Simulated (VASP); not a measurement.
# NdAu (P4/mmm) in VASP: a series of runs

Runs on NdAu. Level: PBE. Tasks: single point.

All numbers are computed with VASP 6.6.1; they aren't measurements. Logs are shortened: lines on timing, memory, paths and dates and some standing lists are left out, and cuts for length are marked.

### Step 1. The cell of the first run

It takes space group P4/mmm (No. 123, tetragonal). The conventional cell has a = 3.582 Å, b = 3.582 Å, c = 3.948 Å, α = 90.00°, β = 90.00°, γ = 90.00°. Nd (site symmetry 4/mmm) has 8 Au at 3.21 Å and 6 Nd at 3.58 to 3.95 Å within 4.2 Å. Au (site symmetry 4/mmm) has 8 Nd at 3.21 Å and 6 Au at 3.58 to 3.95 Å within 4.2 Å.

The cell was generated, and may not be a known phase.

### Step 2. Single point, PBE

File INCAR:

```
SYSTEM = NdAu
PREC = Accurate
ENCUT = 500
EDIFF = 1E-6
ISMEAR = 0
SIGMA = 0.1
LREAL = .False.
LASPH = .True.
NELM = 200
ALGO = Normal
ISIF = 2
LWAVE = .False.
LCHARG = .False.
GGA = PE
NBANDS = 18
GGA_COMPAT = .False.
LMAXMIX = 6
```

File KPOINTS:

```
regular mesh
0
Gamma
  4 4 6
  0 0 0
```

File POSCAR:

```
NdAu
1.0
    3.5822709119      0.0000000000      0.0000000000
    0.0000000000      3.5822709119      0.0000000000
    0.0000000000      0.0000000000      3.9484443051
Nd Au
1 1
Direct
    0.0000000000      0.0000000000      0.0000000000
    0.5000000000      0.5000000000      0.5000000000
```

Potentials or basis: VASP PAW PBE potentials, release 64 (Nd_3, Au), 4f in core.

Started as:

```console
$ cat potpaw_PBE.64/Nd_3/POTCAR potpaw_PBE.64/Au/POTCAR > POTCAR
$ mpirun -np 1 vasp_std > vasp.out
```

OUTCAR:

```text
SYSTEM = NdAu
   PREC = Accurate
   ENCUT = 500
   EDIFF = 1E-6
   ISMEAR = 0
   LREAL = .False.
   LASPH = .True.
   NELM = 200
   ISIF = 2
   GGA = PE

 ion  position               nearest neighbor table
   1  0.000  0.000  0.000-   2 3.21   2 3.21   2 3.21   2 3.21   2 3.21   2 3.21   2 3.21   2 3.21

   2  0.500  0.500  0.500-   1 3.21   1 3.21   1 3.21   1 3.21   1 3.21   1 3.21   1 3.21   1 3.21

  LATTYP: Found a simple tetragonal cell.
 ALAT       =     3.5822709119
 C/A-ratio  =     1.1022182303

  Lattice vectors:

 A1 = (   3.5822709119,   0.0000000000,   0.0000000000)
 A2 = (   0.0000000000,   3.5822709119,   0.0000000000)
 A3 = (   0.0000000000,   0.0000000000,   3.9484443051)

Analysis of symmetry for initial positions (statically):
=====================================================================
 Subroutine PRICEL returns:
 Original cell was already a primitive cell.

 Routine SETGRP: Setting up the symmetry group for a
 simple tetragonal supercell.

 Subroutine GETGRP returns: Found 16 space group operations
 (whereof 16 operations were pure point group operations)
 out of a pool of 16 trial point group operations.

The static configuration has the point symmetry D_4h.

Analysis of symmetry for dynamics (positions and initial velocities):
=====================================================================
 Subroutine PRICEL returns:
 Original cell was already a primitive cell.

 Routine SETGRP: Setting up the symmetry group for a
 simple tetragonal supercell.

 Subroutine GETGRP returns: Found 16 space group operations
 (whereof 16 operations were pure point group operations)
 out of a pool of 16 trial point group operations.

The dynamic configuration has the point symmetry D_4h.

 Subroutine INISYM returns: Found 16 space group operations
 (whereof 16 operations are pure point group operations),
 and found     1 'primitive' translations

----------------------------------------------------------------------------------------

                                     Primitive cell

  volume of cell :      50.6691

  direct lattice vectors                    reciprocal lattice vectors
     3.582270912  0.000000000  0.000000000     0.279152533  0.000000000  0.000000000
     0.000000000  3.582270912  0.000000000     0.000000000  0.279152533  0.000000000
     0.000000000  0.000000000  3.948444305     0.000000000  0.000000000  0.253264304

  length of vectors
     3.582270912  3.582270912  3.948444305     0.279152533  0.279152533  0.253264304

  position of ions in fractional coordinates (direct lattice)
     0.000000000  0.000000000  0.000000000
     0.500000000  0.500000000  0.500000000

  ion indices of the primitive-cell ions
   primitive index   ion index
                 1           1
                 2           2

----------------------------------------------------------------------------------------

 KPOINTS: regular mesh

Automatic generation of k-mesh.
 Grid dimensions read from file:
 generate k-points for:    4    4    6

 Generating k-lattice:

  Cartesian coordinates                     Fractional coordinates (reciprocal lattice)
     0.069788133  0.000000000  0.000000000     0.250000000  0.000000000  0.000000000
     0.000000000  0.069788133  0.000000000     0.000000000  0.250000000  0.000000000
     0.000000000  0.000000000  0.042210717     0.000000000  0.000000000  0.166666667

  Length of vectors
     0.069788133  0.069788133  0.042210717

  Shift w.r.t. Gamma in fractional coordinates (k-lattice)
     0.000000000  0.000000000  0.000000000

 Subroutine IBZKPT returns following result:
 ===========================================

 Found     24 irreducible k-points:

 Following reciprocal coordinates:
            Coordinates               Weight
  0.000000  0.000000  0.000000      1.000000
  0.250000  0.000000  0.000000      4.000000
  0.500000  0.000000  0.000000      2.000000
  0.250000  0.250000  0.000000      4.000000
  0.500000  0.250000  0.000000      4.000000
  0.500000  0.500000  0.000000      1.000000
[... 16 lines left out ...]
  0.500000  0.250000  0.500000      4.000000
  0.500000  0.500000  0.500000      1.000000
   k-points           NKPTS =     24   k-points in BZ     NKDIM =     24   number of bands    NBANDS=     18
   number of dos      NEDOS =    301   number of ions     NIONS =      2
   total plane-waves  NPLWV =  23520
   dimension x,y,z NGX =    28 NGY =   28 NGZ =   30
   dimension x,y,z NGXF=    56 NGYF=   56 NGZF=   60
   ions per type =               1   1
   NGX,Y,Z   is equivalent  to a cutoff of  12.99, 12.99, 12.63 a.u.
   NGXF,Y,Z  is equivalent  to a cutoff of  25.99, 25.99, 25.26 a.u.
 SYSTEM =  NdAu
   PREC   = accura    normal or accurate (medium, high low for compatibility)
   ISTART =      0    job   : 0-new  1-cont  2-samecut
   ICHARG =      2    charge: 1-file 2-atom 10-const
   ISPIN  =      1    spin polarized calculation?
   LNONCOLLINEAR =      F non collinear calculations
   LSORBIT =      F    spin-orbit coupling
   LASPH  =      T    aspherical Exc in radial PAW
   ENCUT  =  500.0 eV  36.75 Ry    6.06 a.u.   6.53  6.53  7.20*2*pi/ulx,y,z
   NELM   =    200;   NELMIN=  2; NELMDL= -5     # of ELM steps
   EDIFF  = 0.1E-05   stopping-criterion for ELM
   LREAL  =      F    real-space projection
   EDIFFG = 0.1E-04   stopping-criterion for IOM
   NSW    =      0    number of steps for IOM
   IBRION =     -1    ionic relax: 0-MD 1-quasi-New 2-CG
   NFREE  =      0    steps in history (QN), initial steepest desc. (CG)
   ISIF   =      2    stress and relaxation
   ISYM   =      2    0-nonsym 1-usesym 2-fastsym
   POTIM  = 0.5000    time-step for ionic-motion
   TEBEG  =    0.0;   TEEND  =   0.0 temperature during run
   PSTRESS=    0.0 pullay stress
   NELECT =      22.0000    total number of electrons
   NUPDOWN=      -1.0000    fix difference up-down
   EMIN   =  10.00;   EMAX   =-10.00  energy-range for DOS
   EFERMI =   0.00;   METHOD = LEGACY
   ISMEAR =     0;   SIGMA  =   0.10  broadening in eV -4-tet -1-fermi 0-gaus
   EFERMI_NEDOS =   21; number of points for ismear=-14 and -15
   IALGO  =     38    algorithm
   IMIX   =      4    mixing-type and parameters
     AMIX     =   0.40;   BMIX     =  1.00
     AMIX_MAG =   1.60;   BMIX_MAG =  1.00
  volume/ion in A,a.u.               =      25.33       170.97
  Fermi-wavevector in a.u.,A,eV,Ry     =   1.239657  2.342611 20.908736  1.536749
  Thomas-Fermi vector in A             =   2.374131
   LORBIT       =      0    0 simple, 1 ext, 2 COOP (PROOUT), +10 PAW based schemes
   GGA     = PE    functional components
   LHFCALC =     F    Hartree Fock is set to
   AEXX    =    0.0000 exact exchange contribution
   IVDW    =     0    specifies the selected vdW correction
   LEPSILON=     F    determine dielectric tensor
   LRPA    =     F    only Hartree local field effects (RPA)
 non-spin polarized calculation
 Gauss-broadening in eV      SIGMA  =   0.10
  energy-cutoff  :      500.00
  volume of cell :       50.67
 maximum number of plane-waves:      1311
 NGX is ok and might be reduce to    28
   NGX = 13   NGY = 13   NGZ = 15

 number of electron      22.0000000 magnetization

 Free energy of the ion-electron system (eV)
  ---------------------------------------------------
  ext. energy  EPLUGINS =         0.00000000
  ---------------------------------------------------
  free energy    TOTEN  =        -9.53538586 eV

  energy without entropy =       -9.52688913  energy(sigma->0) =       -9.53113750

 E-fermi :   5.9102     XC(G=0): -10.8308

 val. band max:        5.8168651164   @ k =   0.2500   0.0000   0.1667
 cond. band min:       5.9159087796   @ k =   0.5000   0.5000   0.1667
 fundamental gap:      0.0990436632
 Fermi energy:         5.9102496321

 k-point     1 :       0.0000    0.0000    0.0000
  band No.  band energies     occupation
      1     -32.4621      2.00000
      2     -13.4897      2.00000
      3     -13.2579      2.00000
      4     -13.2579      2.00000
      5      -0.9599      2.00000
      6       0.4621      2.00000
[... 10 lines left out ...]
     17      12.2516      0.00000
     18      12.2516      0.00000

 k-point     2 :       0.2500    0.0000    0.0000
  band No.  band energies     occupation
      1     -32.4338      2.00000
      2     -13.6466      2.00000
      3     -13.4599      2.00000
      4     -13.2292      2.00000
      5       0.0585      2.00000
      6       0.7002      2.00000
[... 10 lines left out ...]
     17      14.0340      0.00000
     18      15.1216      0.00000

 k-point     3 :       0.5000    0.0000    0.0000
  band No.  band energies     occupation
      1     -32.4053      2.00000
      2     -14.0032      2.00000
      3     -13.4298      2.00000
      4     -13.2002      2.00000
      5       0.8505      2.00000
      6       1.1773      2.00000
[... 10 lines left out ...]
     17      14.9415      0.00000
     18      16.5247      0.00000

 k-point     4 :       0.2500    0.2500    0.0000
  band No.  band energies     occupation
      1     -32.4065      2.00000
      2     -13.6180      2.00000
      3     -13.5730      2.00000
      4     -13.4230      2.00000
      5       0.5544      2.00000
      6       0.9179      2.00000
[... 10 lines left out ...]
     17      12.3778      0.00000
     18      15.0681      0.00000

 k-point     5 :       0.5000    0.2500    0.0000
  band No.  band energies     occupation
      1     -32.3790      2.00000
      2     -13.9344      2.00000
      3     -13.5438      2.00000
      4     -13.3855      2.00000
      5       0.7391      2.00000
      6       0.8546      2.00000
[... 10 lines left out ...]
     17      13.9692      0.00000
     18      15.0647      0.00000

 k-point     6 :       0.5000    0.5000    0.0000
  band No.  band energies     occupation
      1     -32.3524      2.00000
      2     -13.8638      2.00000
      3     -13.8638      2.00000
      4     -13.3404      2.00000
      5       0.3043      2.00000
      6       0.4728      2.00000
[... 10 lines left out ...]
     17      12.1804      0.00000
     18      13.2654      0.00000

 k-point     7 :       0.0000    0.0000    0.1667
  band No.  band energies     occupation
      1     -32.4574      2.00000
      2     -13.5832      2.00000
      3     -13.2546      2.00000
      4     -13.2546      2.00000
      5      -0.5560      2.00000
      6       0.5521      2.00000
[... 10 lines left out ...]
     17      13.8467      0.00000
     18      13.8467      0.00000

 k-point     8 :       0.2500    0.0000    0.1667
  band No.  band energies     occupation
      1     -32.4295      2.00000
      2     -13.6371      2.00000
      3     -13.5392      2.00000
      4     -13.2234      2.00000
      5       0.2047      2.00000
      6       0.8191      2.00000
[... 10 lines left out ...]
     17      12.6579      0.00000
     18      15.5529      0.00000
[... 229 lines left out ...]
     17      15.9536      0.00000
     18      16.2594      0.00000

 k-point    20 :       0.2500    0.0000    0.5000
  band No.  band energies     occupation
      1     -32.4166      2.00000
      2     -13.7788      2.00000
      3     -13.5964      2.00000
      4     -13.2058      2.00000
      5       0.5049      2.00000
      6       0.9446      2.00000
[... 10 lines left out ...]
     17      14.1788      0.00000
     18      14.7981      0.00000

 k-point    21 :       0.5000    0.0000    0.5000
  band No.  band energies     occupation
      1     -32.3897      2.00000
      2     -13.9231      2.00000
      3     -13.7065      2.00000
      4     -13.1664      2.00000
      5       0.1507      2.00000
      6       0.5836      2.00000
[... 10 lines left out ...]
     17      12.8100      0.00000
     18      14.6130      0.00000

 k-point    22 :       0.2500    0.2500    0.5000
  band No.  band energies     occupation
      1     -32.3899      2.00000
      2     -13.7261      2.00000
      3     -13.5601      2.00000
      4     -13.5568      2.00000
      5       0.9693      2.00000
      6       1.0897      2.00000
[... 10 lines left out ...]
     17      11.4039      0.00000
     18      16.0085      0.00000

 k-point    23 :       0.5000    0.2500    0.5000
  band No.  band energies     occupation
      1     -32.3630      2.00000
      2     -13.8858      2.00000
      3     -13.6725      2.00000
      4     -13.5199      2.00000
      5       0.9726      2.00000
      6       1.0512      2.00000
[... 10 lines left out ...]
     17      11.7455      0.00000
     18      14.4018      0.00000

 k-point    24 :       0.5000    0.5000    0.5000
  band No.  band energies     occupation
      1     -32.3360      2.00000
      2     -13.8481      2.00000
      3     -13.8481      2.00000
      4     -13.6382      2.00000
      5       1.1421      2.00000
      6       1.2782      2.00000
[... 10 lines left out ...]
     17      13.5971      0.00000
     18      13.5971      0.00000

------------------------ aborting loop because EDIFF is reached ----------------------------------------

  FORCE on cell =-STRESS in cart. coord.  units (eV):
  Direction    XX          YY          ZZ          XY          YZ          ZX
  --------------------------------------------------------------------------------------
  -------------------------------------------------------------------------------------
  Total        0.0882821      0.0882821      0.1131377      0.0000000      0.0000000      0.0000000
  in kB        2.7915173      2.7915173      3.5774614      0.0000000      0.0000000      0.0000000
  external PRESSURE =       3.0534987 kB  Pullay stress =       0.0000000 kB

 VOLUME and BASIS-vectors are now :
 -----------------------------------------------------------------------------
  energy-cutoff  :      500.00
  volume of cell :       50.67
      direct lattice vectors                 reciprocal lattice vectors
     3.582270912  0.000000000  0.000000000     0.279152533  0.000000000  0.000000000
     0.000000000  3.582270912  0.000000000     0.000000000  0.279152533  0.000000000
     0.000000000  0.000000000  3.948444305     0.000000000  0.000000000  0.253264304

 POSITION                                       TOTAL-FORCE (eV/Angst)
 -----------------------------------------------------------------------------------
      0.00000      0.00000      0.00000         0.000000      0.000000      0.000000
      1.79114      1.79114      1.97422         0.000000      0.000000      0.000000
 -----------------------------------------------------------------------------------
    total drift:                                0.000000      0.000000      0.000000

  FREE ENERGIE OF THE ION-ELECTRON SYSTEM (eV)
  ---------------------------------------------------
  free  energy   TOTEN  =        -9.5353858590 eV

  energy  without entropy=       -9.5268891328  energy(sigma->0) =       -9.53113750
```

Wall time 20 s (1 thread of Intel Xeon 8259CL, shared host); peak memory 0.17 GiB.

Results:

| Property | Result |
| --- | --- |
| Free energy | -9.5354 eV |
| Pressure | 0.3 GPa |
| Band gap on the k mesh | zero (bands 11 and 12 overlap by 3.00 eV) |

Stress tensor (GPa, compression positive):
```
0.28 0.00 0.00
0.00 0.28 0.00
0.00 0.00 0.36
```

Caveat: the k points lie up to 0.44 Å⁻¹ apart, too coarse for converged energies and pressures of a metal; spin-orbit coupling is left out, which moves the levels of the heavy elements; the 4f electrons are frozen in the core, so they carry no moment and show no levels. Spin polarisation is off, so any magnetic state and its effect on volume and gap are missing.

### Step 3. Single point, PBE

This run uses another cell than the first one, of 21.30 Å³/atom.

File INCAR:

```
SYSTEM = NdAu
  PREC = Accurate
  ENCUT = 500
  EDIFF = 1E-6
  ISMEAR = 0
  SIGMA = 0.1
  LREAL = .FALSE.
  LASPH = .TRUE.
  NELM = 200
  ALGO = Normal
  ISIF = 2
  LWAVE = .FALSE.
  LCHARG = .TRUE.
  GGA = PE
  LELF = .TRUE.
  LVHAR = .TRUE.
  NBANDS = 18
  GGA_COMPAT = .FALSE.
  LMAXMIX = 6
```

File KPOINTS:

```
regular mesh
0
G
  6 6 4
  0 0 0
```

File POSCAR:

```
NdAu
1.0
    3.2722317300      0.0000000000      0.0000000000
    0.0000000000      3.2722317300      0.0000000000
    0.0000000000      0.0000000000      3.9792320900
Nd Au
1 1
Direct
    0.0000000000      0.0000000000      0.0000000000
    0.5000000000      0.5000000000      0.5000000000
```

Potentials or basis: VASP PAW PBE potentials, release 64 (Nd_3, Au), 4f in core.

Started as:

```console
$ cat potpaw_PBE.64/Nd_3/POTCAR potpaw_PBE.64/Au/POTCAR > POTCAR
$ mpirun -np 1 vasp_std > vasp.out
```

OUTCAR:

```text
SYSTEM = NdAu
   PREC = Accurate
   ENCUT = 500
   EDIFF = 1E-6
   ISMEAR = 0
   LREAL = .FALSE.
   LASPH = .TRUE.
   NELM = 200
   ISIF = 2
   GGA = PE

 ion  position               nearest neighbor table
   1  0.000  0.000  0.000-   2 3.05   2 3.05   2 3.05   2 3.05   2 3.05   2 3.05   2 3.05   2 3.05

   2  0.500  0.500  0.500-   1 3.05   1 3.05   1 3.05   1 3.05   1 3.05   1 3.05   1 3.05   1 3.05

  LATTYP: Found a simple tetragonal cell.
 ALAT       =     3.2722317300
 C/A-ratio  =     1.2160606028

  Lattice vectors:

[... 693 lines left out ...]

  FORCE on cell =-STRESS in cart. coord.  units (eV):
  Direction    XX          YY          ZZ          XY          YZ          ZX
  --------------------------------------------------------------------------------------
  -------------------------------------------------------------------------------------
  Total        4.8150751      4.8150751      4.7276508      0.0000000      0.0000000     -0.0000000
  in kB      181.0615670    181.0615670    177.7741464      0.0000000      0.0000000     -0.0000000
  external PRESSURE =     179.9657601 kB  Pullay stress =       0.0000000 kB

 VOLUME and BASIS-vectors are now :
 -----------------------------------------------------------------------------
  energy-cutoff  :      500.00
  volume of cell :       42.61
      direct lattice vectors                 reciprocal lattice vectors
     3.272231730  0.000000000  0.000000000     0.305601829  0.000000000  0.000000000
     0.000000000  3.272231730  0.000000000     0.000000000  0.305601829  0.000000000
     0.000000000  0.000000000  3.979232090     0.000000000  0.000000000  0.251304769

 POSITION                                       TOTAL-FORCE (eV/Angst)
 -----------------------------------------------------------------------------------
      0.00000      0.00000      0.00000         0.000000      0.000000      0.000000
      1.63612      1.63612      1.98962         0.000000      0.000000      0.000000
 -----------------------------------------------------------------------------------
    total drift:                                0.000000      0.000000     -0.000000

  FREE ENERGIE OF THE ION-ELECTRON SYSTEM (eV)
  ---------------------------------------------------
  free  energy   TOTEN  =        -8.9403335398 eV

  energy  without entropy=       -8.9268269559  energy(sigma->0) =       -8.93358025
```

Wall time 12 s (1 thread of Intel Xeon 8259CL, shared host); peak memory 0.16 GiB.

Results:

```yaml
Free_energy: -8.9403 eV
Pressure: 18.0 GPa
Band_gap_on_the_k_mesh: zero (bands 11 and 12 overlap by 3.96 eV)
```

Stress tensor (GPa, compression positive):
```
18.11  0.00  0.00
 0.00 18.11  0.00
 0.00  0.00 17.78
```

Caveat: the k points lie up to 0.39 Å⁻¹ apart, too coarse for converged energies and pressures of a metal; spin-orbit coupling is left out, which moves the levels of the heavy elements; the 4f electrons are frozen in the core, so they carry no moment and show no levels. Spin polarisation is off, so any magnetic state and its effect on volume and gap are missing.

The gap in the log of VASP goes by the Fermi energy; the results here count the filled bands.